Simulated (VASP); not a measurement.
# LiZn3 (Fm-3m) in VASP: further runs, part 2 of 2

VASP 6.6.1. The steps go on from the part before.

## (5) Single point, r2SCAN (14.48 Å³/atom)

This run uses another cell than the first one, of 14.48 Å³/atom.

POSCAR

```
LiZn3
1.0
    0.0000000000      3.0707690716      3.0707690716
    3.0707690716      0.0000000000      3.0707690716
    3.0707690716      3.0707690716      0.0000000000
Li Zn
1 3
Direct
    0.0000000000      0.0000000000      0.0000000000
    0.2500000000      0.2500000000      0.2500000000
    0.7500000000      0.7500000000      0.7500000000
    0.5000000000      0.5000000000      0.5000000000
```

INCAR.step1

```
SYSTEM = LiZn3
PREC = Accurate ; ENCUT = 520
ISMEAR = 0 ; SIGMA = 0.1
LREAL = .FALSE. ; LASPH = .TRUE.
NELM = 100 ; NBANDS = 28
GGA = PE ; ALGO = Normal
EDIFF = 1E-4 ; LWAVE = .TRUE.
LCHARG = .FALSE.
```

INCAR.step2

```
SYSTEM = LiZn3
PREC = Accurate ; ENCUT = 520
EDIFF = 1E-6 ; ISMEAR = 0
SIGMA = 0.1 ; LREAL = .FALSE.
LASPH = .TRUE. ; NELM = 100
ALGO = Normal ; ISIF = 2
LWAVE = .FALSE. ; LCHARG = .TRUE.
METAGGA = R2SCAN ; LMIXTAU = .TRUE.
LELF = .TRUE. ; LVHAR = .TRUE.
NBANDS = 28 ; ISTART = 1
```

KPOINTS

```
regular mesh
0
G
  12 12 12
  0 0 0
```

Potentials or basis: VASP PAW PBE potentials, release 64 (Li_sv, Zn).

Command:

```console
cat potpaw_PBE.64/Li_sv/POTCAR potpaw_PBE.64/Zn/POTCAR > POTCAR
cp INCAR.step1 INCAR
mpirun -np 1 vasp_std > vasp.out
cp INCAR.step2 INCAR
mpirun -np 1 vasp_std > vasp.out
```

OUTCAR:

```text
SYSTEM = LiZn3
   PREC = Accurate
   ENCUT = 520
   EDIFF = 1E-6
   ISMEAR = 0
   LREAL = .FALSE.
   LASPH = .TRUE.
   NELM = 100
   ISIF = 2
   METAGGA = R2SCAN
   ISTART = 1

 ion  position               nearest neighbor table
   1  0.000  0.000  0.000-   3 2.66   3 2.66   3 2.66   2 2.66   2 2.66   2 2.66   3 2.66   2 2.66

   2  0.250  0.250  0.250-   1 2.66   1 2.66   1 2.66   4 2.66   4 2.66   4 2.66   4 2.66   1 2.66

   3  0.750  0.750  0.750-   4 2.66   4 2.66   4 2.66   1 2.66   1 2.66   1 2.66   4 2.66   1 2.66

   4  0.500  0.500  0.500-   2 2.66   2 2.66   2 2.66   3 2.66   3 2.66   3 2.66   3 2.66   2 2.66

  LATTYP: Found a face centered cubic cell.
 ALAT       =     6.1415381432

  Lattice vectors:

 A1 = (   0.0000000000,   3.0707690716,   3.0707690716)
 A2 = (   3.0707690716,   0.0000000000,   3.0707690716)
 A3 = (   3.0707690716,   3.0707690716,   0.0000000000)

Analysis of symmetry for initial positions (statically):
=====================================================================
 Subroutine PRICEL returns:
[... 174 lines left out ...]

 E-fermi :   2.7070     XC(G=0): -11.8656

 val. band max:        2.7043453709   @ k =  -0.2500   0.0833   0.0000
 cond. band min:       2.7965348557   @ k =   0.4167   0.3333   0.0000
 fundamental gap:      0.0921894848
 Fermi energy:         2.7070307752

 k-point     1 :       0.0000    0.0000    0.0000
  band No.  band energies     occupation
      1     -45.2184      2.00000
      2      -7.0685      2.00000
      3      -5.5550      2.00000
      4      -5.5550      2.00000
      5      -5.2876      2.00000
      6      -5.2876      2.00000
[... 733 lines left out ...]
     27      12.6612      0.00000
     28      16.0178      0.00000

 [... further k-points ...]

------------------------ aborting loop because EDIFF is reached ----------------------------------------

  FORCE on cell =-STRESS in cart. coord.  units (eV):
  Direction    XX          YY          ZZ          XY          YZ          ZX
  --------------------------------------------------------------------------------------
  -------------------------------------------------------------------------------------
  Total       -1.2281998     -1.2281998     -1.2281998     -0.0000000     -0.0000000      0.0000000
  in kB      -33.9788066    -33.9788066    -33.9788066     -0.0000000     -0.0000000      0.0000000
  external PRESSURE =     -33.9788066 kB  Pullay stress =       0.0000000 kB

 VOLUME and BASIS-vectors are now :
 -----------------------------------------------------------------------------
  energy-cutoff  :      520.00
  volume of cell :       57.91
      direct lattice vectors                 reciprocal lattice vectors
     0.000000000  3.070769072  3.070769072    -0.162825660  0.162825660  0.162825660
     3.070769072  0.000000000  3.070769072     0.162825660 -0.162825660  0.162825660
     3.070769072  3.070769072  0.000000000     0.162825660  0.162825660 -0.162825660

 POSITION                                       TOTAL-FORCE (eV/Angst)
 -----------------------------------------------------------------------------------
      0.00000      0.00000      0.00000         0.000000      0.000000      0.000000
      1.53538      1.53538      1.53538        -0.000000     -0.000000     -0.000000
      4.60615      4.60615      4.60615         0.000000      0.000000      0.000000
      3.07077      3.07077      3.07077         0.000000      0.000000      0.000000
 -----------------------------------------------------------------------------------
    total drift:                               -0.000000     -0.000000      0.000000

  FREE ENERGIE OF THE ION-ELECTRON SYSTEM (eV)
  ---------------------------------------------------
  free  energy   TOTEN  =       -29.7488164745 eV

  energy  without entropy=      -29.7430160361  energy(sigma->0) =      -29.74591626
```

OSZICAR.step1:

```text
N       E                     dE             d eps       ncg     rms          rms(c)
DAV:   1     0.223556153472E+03    0.22356E+03   -0.18079E+04  4040   0.200E+03
DAV:   2     0.803551167951E+01   -0.21552E+03   -0.20941E+03  4036   0.364E+02
DAV:   3    -0.612686516749E+01   -0.14162E+02   -0.14031E+02  4552   0.999E+01
DAV:   4    -0.649803941735E+01   -0.37117E+00   -0.36917E+00  5560   0.136E+01
DAV:   5    -0.650372485876E+01   -0.56854E-02   -0.56842E-02  4464   0.150E+00    0.471E+00
DAV:   6    -0.593902101003E+01    0.56470E+00   -0.25671E+00  5044   0.284E+01    0.351E+00
DAV:   7    -0.590714806956E+01    0.31873E-01   -0.20748E-01  4736   0.947E+00    0.177E+00
DAV:   8    -0.589368034306E+01    0.13468E-01   -0.53501E-02  5088   0.787E+00    0.378E-01
DAV:   9    -0.589206373405E+01    0.16166E-02   -0.11428E-02  5144   0.369E+00    0.117E-01
DAV:  10    -0.589214743836E+01   -0.83704E-04   -0.43125E-03  5880   0.124E+00    0.585E-02
DAV:  11    -0.589220860590E+01   -0.61168E-04   -0.20823E-03  4732   0.133E+00    0.532E-02
DAV:  12    -0.589218274370E+01    0.25862E-04   -0.28293E-04  3200   0.685E-01
   1 F= -.58921827E+01 E0= -.58888669E+01  d E =-.663160E-02
```

Run time: 4 min. Hardware: 1 thread of Intel Xeon Platinum 8488C (Sapphire Rapids), shared host; peak memory 0.24 GiB.

What came out:

| Property | Result |
| --- | --- |
| Free energy | -29.7488 eV |
| Band gap on the k mesh | zero (an odd number of electrons rules out a gap without spin polarisation) |

Levels at points of the mesh, in eV from the Fermi level:
```csv
k point,band 18,band 19,band 20,band 21,band 22,band 23
"(0.00, 0.00, 0.00)",2.60,2.60,2.60,3.26,3.47,3.47
"(0.50, 0.00, 0.00)",-5.96,1.30,1.30,2.37,2.37,2.41
"(0.50, 0.50, 0.00)",-5.01,-2.06,-2.06,-0.68,2.71,10.26
```

Caveat: the cutoff is under 1.25 times the usual one of these potentials, so pressure, stress and relaxed cells hold a basis-set (Pulay) error; the PAW data sets were made with another functional, which shifts forces and pressure a little.

## (6) Summary

```csv
cell,gap on the mesh (eV)
"a = 4.172 Å, angles 60.0°, 4 atoms",none
"a = 4.216 Å, angles 60.0°, 4 atoms",none
"a = 4.301 Å, angles 60.0°, 4 atoms",none
"a = 4.343 Å, angles 60.0°, 4 atoms",none
```

Alike in all rows: task single point; level r2SCAN; potentials or basis VASP PAW PBE potentials, release 64 (Li_sv, Zn); no spin polarisation; k mesh 12 × 12 × 12; cutoff (eV) 520; smearing gaussian 0.1 eV.

Caveats: the cutoff is under 1.25 times the usual one of these potentials, so pressure, stress and relaxed cells hold a basis-set (Pulay) error; the PAW data sets were made with another functional, which shifts forces and pressure a little.

Absolute energies hang on the potentials; compare differences alone.

The gap in the log of VASP goes by the Fermi energy; the results here count the filled bands.